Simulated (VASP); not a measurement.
# SnAs (P1) in VASP: a series of runs

Runs on SnAs. Level: r2SCAN. Tasks: single point.

Everything below comes from runs of VASP 6.6.1. Logs are shortened: lines on timing, memory, paths and dates and some standing lists are left out, and cuts for length are marked.

## Step 1: The cell of the first run

The typed cell holds 2 atoms: a = 4.087 Å, b = 4.073 Å, c = 4.037 Å, α = 58.56°, β = 59.63°, γ = 59.78°.

## Step 2: Single point, r2SCAN

POSCAR

```
SnAs
1.0
    0.0017100000      2.8863100000      2.8930100000
    2.8973600000      0.0320100000      2.8627100000
    2.8748600000      2.8335200000      0.0545100000
Sn As
1 1
Direct
    0.9956600000      0.9983000000      0.0118100000
    0.4961644256      0.5011694303      0.5057549583
```

INCAR.step1

```
PREC = Accurate
ENCUT = 520
ISMEAR = 1
SIGMA = 0.1
LREAL = False
LASPH = True
NELM = 100
NBANDS = 16
GGA = PE
ALGO = Normal
EDIFF = 1E-4
LWAVE = True
LCHARG = False
```

INCAR.step2

```
PREC = Accurate
ENCUT = 520
EDIFF = 1E-6
ISMEAR = 1
SIGMA = 0.1
LREAL = False
LASPH = True
NELM = 100
ALGO = Normal
ISIF = 2
LWAVE = False
LCHARG = False
METAGGA = R2SCAN
LMIXTAU = True
NBANDS = 16
ISTART = 1
```

KPOINTS

```
Automatic mesh
0
Gamma
  6 6 6
```

Potentials or basis: VASP PAW PBE potentials, release 64 (Sn_d, As).

On the command line:

```sh
> cat potpaw_PBE.64/Sn_d/POTCAR potpaw_PBE.64/As/POTCAR > POTCAR
> cp INCAR.step1 INCAR
> mpirun -np 1 vasp_std > vasp.out
> cp INCAR.step2 INCAR
> mpirun -np 1 vasp_std > vasp.out
```

OUTCAR:

```text
PREC = Accurate
   ENCUT = 520
   EDIFF = 1E-6
   ISMEAR = 1
   LREAL = False
   LASPH = True
   NELM = 100
   ISIF = 2
   METAGGA = R2SCAN
   ISTART = 1

 ion  position               nearest neighbor table
   1  0.996  0.998  0.012-   2 2.83   2 2.84   2 2.86   2 2.86   2 2.88   2 2.89
   2  0.496  0.501  0.506-   1 2.83   1 2.84   1 2.86   1 2.86   1 2.88   1 2.89

  LATTYP: Found a triclinic cell.
 ALAT       =     4.0369080928
 B/A-ratio  =     1.4294598906
 C/A-ratio  =     1.0123092656
 COS(alpha) =     0.0008451242
 COS(beta)  =     0.5056020245
 COS(gamma) =     0.7096622321

  Lattice vectors:

 A1 = (  -2.8748600000,  -2.8335200000,  -0.0545100000)
 A2 = (  -5.7705100000,   0.0207800000,  -0.0242100000)
 A3 = (  -0.0017100000,  -2.8863100000,  -2.8930100000)

Analysis of symmetry for initial positions (statically):
=====================================================================
 Subroutine PRICEL returns:
 Original cell was already a primitive cell.

 Routine SETGRP: Setting up the symmetry group for a
 triclinic supercell.

 Subroutine GETGRP returns: Found  1 space group operations
 (whereof  1 operations were pure point group operations)
 out of a pool of  2 trial point group operations.

The static configuration has the point symmetry C_1 .

Analysis of symmetry for dynamics (positions and initial velocities):
=====================================================================
 Subroutine PRICEL returns:
 Original cell was already a primitive cell.

 Routine SETGRP: Setting up the symmetry group for a
 triclinic supercell.

 Subroutine GETGRP returns: Found  1 space group operations
 (whereof  1 operations were pure point group operations)
 out of a pool of  2 trial point group operations.

The dynamic configuration has the point symmetry C_1 .

 Subroutine INISYM returns: Found  1 space group operations
 (whereof  1 operations are pure point group operations),
 and found     1 'primitive' translations

----------------------------------------------------------------------------------------

                                     Primitive cell

  volume of cell :      46.7689

  direct lattice vectors                    reciprocal lattice vectors
     0.001710000  2.886310000  2.893010000    -0.173401601  0.172592392  0.173570561
     2.897360000  0.032010000  2.862710000     0.171910605 -0.177829851  0.177316397
     2.874860000  2.833520000  0.054510000     0.174690109  0.179118971 -0.178807400

  length of vectors
     4.086599467  4.073184031  4.036908093     0.299971647  0.304331754  0.307526139

  position of ions in fractional coordinates (direct lattice)
     0.995660000  0.998300000  0.011810000
     0.496164426  0.501169430  0.505754958

  ion indices of the primitive-cell ions
   primitive index   ion index
                 1           1
                 2           2

----------------------------------------------------------------------------------------

 KPOINTS: Automatic mesh

Automatic generation of k-mesh.
 Grid dimensions read from file:
 generate k-points for:    6    6    6

 Generating k-lattice:

  Cartesian coordinates                     Fractional coordinates (reciprocal lattice)
    -0.028900267  0.028765399  0.028928427     0.166666667 -0.000000000 -0.000000000
     0.028651768 -0.029638308  0.029552733    -0.000000000  0.166666667 -0.000000000
     0.029115018  0.029853162 -0.029801233     0.000000000  0.000000000  0.166666667

  Length of vectors
     0.049995274  0.050721959  0.051254356

  Shift w.r.t. Gamma in fractional coordinates (k-lattice)
     0.000000000  0.000000000  0.000000000

 Subroutine IBZKPT returns following result:
 ===========================================

 Found    112 irreducible k-points:

 Following reciprocal coordinates:
            Coordinates               Weight
  0.000000  0.000000  0.000000      1.000000
  0.166667  0.000000  0.000000      2.000000
  0.333333  0.000000  0.000000      2.000000
  0.500000  0.000000  0.000000      1.000000
 -0.000000  0.166667 -0.000000      2.000000
  0.166667  0.166667 -0.000000      2.000000
[... 16 lines left out ...]
  0.333333 -0.000000  0.166667      2.000000
  0.500000 -0.000000  0.166667      2.000000
 [... further k-points ...]
   k-points           NKPTS =    112   k-points in BZ     NKDIM =    112   number of bands    NBANDS=     16
   number of dos      NEDOS =    301   number of ions     NIONS =      2
   total plane-waves  NPLWV =  27000
   dimension x,y,z NGX =    30 NGY =   30 NGZ =   30
   dimension x,y,z NGXF=    60 NGYF=   60 NGZF=   60
   ions per type =               1   1
   NGX,Y,Z   is equivalent  to a cutoff of  12.20, 12.24, 12.35 a.u.
   NGXF,Y,Z  is equivalent  to a cutoff of  24.41, 24.49, 24.71 a.u.
 SYSTEM =  unknown system
   PREC   = accura    normal or accurate (medium, high low for compatibility)
   ISTART =      1    job   : 0-new  1-cont  2-samecut
   ICHARG =      0    charge: 1-file 2-atom 10-const
   ISPIN  =      1    spin polarized calculation?
   LNONCOLLINEAR =      F non collinear calculations
   LSORBIT =      F    spin-orbit coupling
   LASPH  =      T    aspherical Exc in radial PAW
   ENCUT  =  520.0 eV  38.22 Ry    6.18 a.u.   7.60  7.57  7.51*2*pi/ulx,y,z
   NELM   =    100;   NELMIN=  2; NELMDL=  0     # of ELM steps
   EDIFF  = 0.1E-05   stopping-criterion for ELM
   LREAL  =      F    real-space projection
   EDIFFG = 0.1E-04   stopping-criterion for IOM
   NSW    =      0    number of steps for IOM
   IBRION =     -1    ionic relax: 0-MD 1-quasi-New 2-CG
   NFREE  =      0    steps in history (QN), initial steepest desc. (CG)
   ISIF   =      2    stress and relaxation
   ISYM   =      2    0-nonsym 1-usesym 2-fastsym
   POTIM  = 0.5000    time-step for ionic-motion
   TEBEG  =    0.0;   TEEND  =   0.0 temperature during run
   PSTRESS=    0.0 pullay stress
   NELECT =      19.0000    total number of electrons
   NUPDOWN=      -1.0000    fix difference up-down
   EMIN   =  10.00;   EMAX   =-10.00  energy-range for DOS
   EFERMI =   0.00;   METHOD = LEGACY
   ISMEAR =     1;   SIGMA  =   0.10  broadening in eV -4-tet -1-fermi 0-gaus
   EFERMI_NEDOS =   21; number of points for ismear=-14 and -15
   IALGO  =     38    algorithm
   IMIX   =      4    mixing-type and parameters
     AMIX     =   0.40;   BMIX     =  1.00
     AMIX_MAG =   1.60;   BMIX_MAG =  1.00
  volume/ion in A,a.u.               =      23.38       157.81
  Fermi-wavevector in a.u.,A,eV,Ry     =   1.212477  2.291250 20.001945  1.470102
  Thomas-Fermi vector in A             =   2.347960
   LORBIT       =      0    0 simple, 1 ext, 2 COOP (PROOUT), +10 PAW based schemes
   METAGGA = R2SCAN    functional components
   LHFCALC =     F    Hartree Fock is set to
   AEXX    =    0.0000 exact exchange contribution
   IVDW    =     0    specifies the selected vdW correction
   LEPSILON=     F    determine dielectric tensor
   LRPA    =     F    only Hartree local field effects (RPA)
 non-spin polarized calculation
 Methfessel and Paxton  Order N= 1 SIGMA  =   0.10
  energy-cutoff  :      520.00
  volume of cell :       46.77
 maximum number of plane-waves:      1282
   NGX = 15   NGY = 15   NGZ = 15

 number of electron      19.0000000 magnetization

 Free energy of the ion-electron system (eV)
  ---------------------------------------------------
  ext. energy  EPLUGINS =         0.00000000
  ---------------------------------------------------
  free energy    TOTEN  =       -39.49928884 eV

  energy without entropy =      -39.49960487  energy(sigma->0) =      -39.49939418

 E-fermi :   6.6811     XC(G=0): -10.9847

 val. band max:        6.6517135790   @ k =  -0.1667  -0.3333   0.1667
 cond. band min:       6.6923625901   @ k =  -0.3333   0.1667   0.1667
 fundamental gap:      0.0406490111
 Fermi energy:         6.6810950224

 k-point     1 :       0.0000    0.0000    0.0000
  band No.  band energies     occupation
      1     -15.3059      2.00000
      2     -15.3004      2.00000
      3     -15.2850      2.00000
      4     -15.2837      2.00000
      5     -15.2813      2.00000
      6      -6.8176      2.00000
[... 8 lines left out ...]
     15      13.3426      0.00000
     16      13.7149      0.00000

 k-point     2 :       0.1667    0.0000    0.0000
  band No.  band energies     occupation
      1     -15.3097      2.00000
      2     -15.3035      2.00000
      3     -15.2823      2.00000
      4     -15.2804      2.00000
      5     -15.2765      2.00000
      6      -6.4783      2.00000
[... 8 lines left out ...]
     15      14.0323      0.00000
     16      14.4392      0.00000

 k-point     3 :       0.3333    0.0000    0.0000
  band No.  band energies     occupation
      1     -15.3180      2.00000
      2     -15.3111      2.00000
      3     -15.2801      2.00000
      4     -15.2694      2.00000
      5     -15.2654      2.00000
      6      -5.5348      2.00000
[... 8 lines left out ...]
     15      15.9656      0.00000
     16      16.3634      0.00000

 k-point     4 :       0.5000    0.0000    0.0000
  band No.  band energies     occupation
      1     -15.3223      2.00000
      2     -15.3152      2.00000
      3     -15.2791      2.00000
      4     -15.2636      2.00000
      5     -15.2597      2.00000
      6      -4.6869      2.00000
[... 8 lines left out ...]
     15      18.1772      0.00000
     16      18.5728      0.00000
[... 324 lines left out ...]
 k-point    22 :       0.1667   -0.0000    0.1667
  band No.  band energies     occupation
      1     -15.3136      2.00000
      2     -15.3002      2.00000
      3     -15.2879      2.00000
      4     -15.2764      2.00000
      5     -15.2729      2.00000
      6      -6.3486      2.00000
[... 8 lines left out ...]
     15      15.4781      0.00000
     16      15.5824      0.00000

 k-point    23 :       0.3333   -0.0000    0.1667
  band No.  band energies     occupation
      1     -15.3235      2.00000
      2     -15.3038      2.00000
      3     -15.2862      2.00000
      4     -15.2693      2.00000
      5     -15.2628      2.00000
      6      -5.5989      2.00000
[... 8 lines left out ...]
     15      16.9687      0.00000
     16      17.2680      0.00000

 k-point    24 :       0.5000   -0.0000    0.1667
  band No.  band energies     occupation
      1     -15.3260      2.00000
      2     -15.3121      2.00000
      3     -15.2782      2.00000
      4     -15.2672      2.00000
      5     -15.2573      2.00000
      6      -4.5759      2.00000
[... 8 lines left out ...]
     15      18.1109      0.00000
     16      18.4772      0.00000

 [... further k-points ...]
[... 5 lines left out ...]
  --------------------------------------------------------------------------------------
  -------------------------------------------------------------------------------------
  Total       -0.0112417      0.4781984      0.3788010      0.0923861     -0.2901774     -0.1131761
  in kB       -0.3851101     16.3818003     12.9767095      3.1649021     -9.9407021     -3.8771112
  external PRESSURE =       9.6577999 kB  Pullay stress =       0.0000000 kB

 VOLUME and BASIS-vectors are now :
 -----------------------------------------------------------------------------
  energy-cutoff  :      520.00
  volume of cell :       46.77
      direct lattice vectors                 reciprocal lattice vectors
     0.001710000  2.886310000  2.893010000    -0.173401601  0.172592392  0.173570561
     2.897360000  0.032010000  2.862710000     0.171910605 -0.177829851  0.177316397
     2.874860000  2.833520000  0.054510000     0.174690109  0.179118971 -0.178807400

 POSITION                                       TOTAL-FORCE (eV/Angst)
 -----------------------------------------------------------------------------------
      2.92809      2.93920      5.73894        -0.008083     -0.032414      0.020467
      2.90689      2.88119      2.89768         0.008083      0.032414     -0.020467
 -----------------------------------------------------------------------------------
    total drift:                               -0.000301      0.000145     -0.000195

  FREE ENERGIE OF THE ION-ELECTRON SYSTEM (eV)
  ---------------------------------------------------
  free  energy   TOTEN  =       -39.4992888366 eV

  energy  without entropy=      -39.4996048714  energy(sigma->0) =      -39.49939418
```

Run time: 2.4 min. Hardware: 1 thread of Intel Xeon 6975P-C (Granite Rapids), shared host; peak memory 0.24 GiB.

Results:

```yaml
Free_energy: -39.4993 eV
Pressure: 1.0 GPa
Largest_force: 0.039 eV/Å
Band_gap_on_the_k_mesh: zero (an odd number of electrons rules out a gap without spin polarisation)
```

Forces in eV/Å, atoms in the order of the input:
```
Sn  -0.008 -0.032  0.020
As   0.008  0.032 -0.020
```

Caveat: the PAW data sets were made with another functional, which shifts forces and pressure a little; spin-orbit coupling is left out, which moves the levels of the heavy elements.

## Step 3: Single point, r2SCAN

This run uses another cell than the first one, of 23.50 Å³/atom.

POSCAR

```
SnAs
1.0
    0.0017128453      2.8911125213      2.8978236694
    2.9021809074      0.0320632613      2.8674732534
    2.8796434697      2.8382346842      0.0546006990
Sn As
1 1
Direct
    0.9956600000      0.9983000000      0.0118100000
    0.4933900000      0.5039200000      0.5085500000
```

INCAR.step1

```
  PREC = Accurate
  ENCUT = 520
  ISMEAR = 1
  SIGMA = 0.1
  LREAL = F
  LASPH = T
  NELM = 80
  NBANDS = 16
  GGA = PE
  ALGO = Normal
  EDIFF = 1E-4
  LWAVE = T
  LCHARG = F
```

INCAR.step2

```
  PREC = Accurate
  ENCUT = 520
  EDIFF = 1E-6
  ISMEAR = 1
  SIGMA = 0.1
  LREAL = F
  LASPH = T
  NELM = 80
  ALGO = Normal
  ISIF = 2
  LWAVE = F
  LCHARG = F
  METAGGA = R2SCAN
  LMIXTAU = T
  NBANDS = 16
  ISTART = 1
```

KPOINTS

```
regular mesh
0
Gamma
  6 6 6
```

Potentials or basis: VASP PAW PBE potentials, release 64 (Sn_d, As).

On the command line:

```sh
> cat potpaw_PBE.64/Sn_d/POTCAR potpaw_PBE.64/As/POTCAR > POTCAR
> cp INCAR.step1 INCAR
> mpirun -np 1 vasp_std > vasp.out
> cp INCAR.step2 INCAR
> mpirun -np 1 vasp_std > vasp.out
```

It took 2.3 min on 1 thread of Intel Xeon 6975P-C (Granite Rapids), shared host; peak memory 0.24 GiB.

Results (log left out):

* Free energy: -39.5005 eV
* Pressure: 0.6 GPa
* Largest force: 0.036 eV/Å
* Band gap on the k mesh: zero (an odd number of electrons rules out a gap without spin polarisation)

Forces on the atoms (eV/Å):
```
Sn   0.003 -0.030  0.019
As  -0.003  0.030 -0.019
```

Stress tensor (GPa, compression positive):
```
-0.39  0.31 -0.38
 0.31  1.24 -0.99
-0.38 -0.99  0.91
```

Levels at points of the mesh, in eV from the Fermi level:
```
           k point  band 7  band 8  band 9  band 10  band 11  band 12
(0.00, 0.00, 0.00)   -2.16   -1.20   -0.89    -0.76     5.83     6.20
(0.50, 0.00, 0.00)   -8.55   -0.47   -0.28     1.47     1.89     2.04
(0.00, 0.50, 0.00)   -8.45   -0.51   -0.43     1.43     1.71     1.78
(0.50, 0.50, 0.00)   -5.75   -5.34   -3.32    -3.10     3.40     8.03
(0.00, 0.00, 0.50)   -8.37   -0.56   -0.53     1.33     1.63     1.65
(0.50, 0.00, 0.50)   -5.77   -5.36   -3.32    -3.12     3.39     8.06
(0.00, 0.50, 0.50)   -5.74   -5.22   -3.37    -2.95     3.47     8.27
(0.50, 0.50, 0.50)   -8.56   -0.46   -0.28     1.48     1.92     2.02
```

Caveat: the PAW data sets were made with another functional, which shifts forces and pressure a little; spin-orbit coupling is left out, which moves the levels of the heavy elements.

The gap in the log of VASP goes by the Fermi energy; the results here count the filled bands.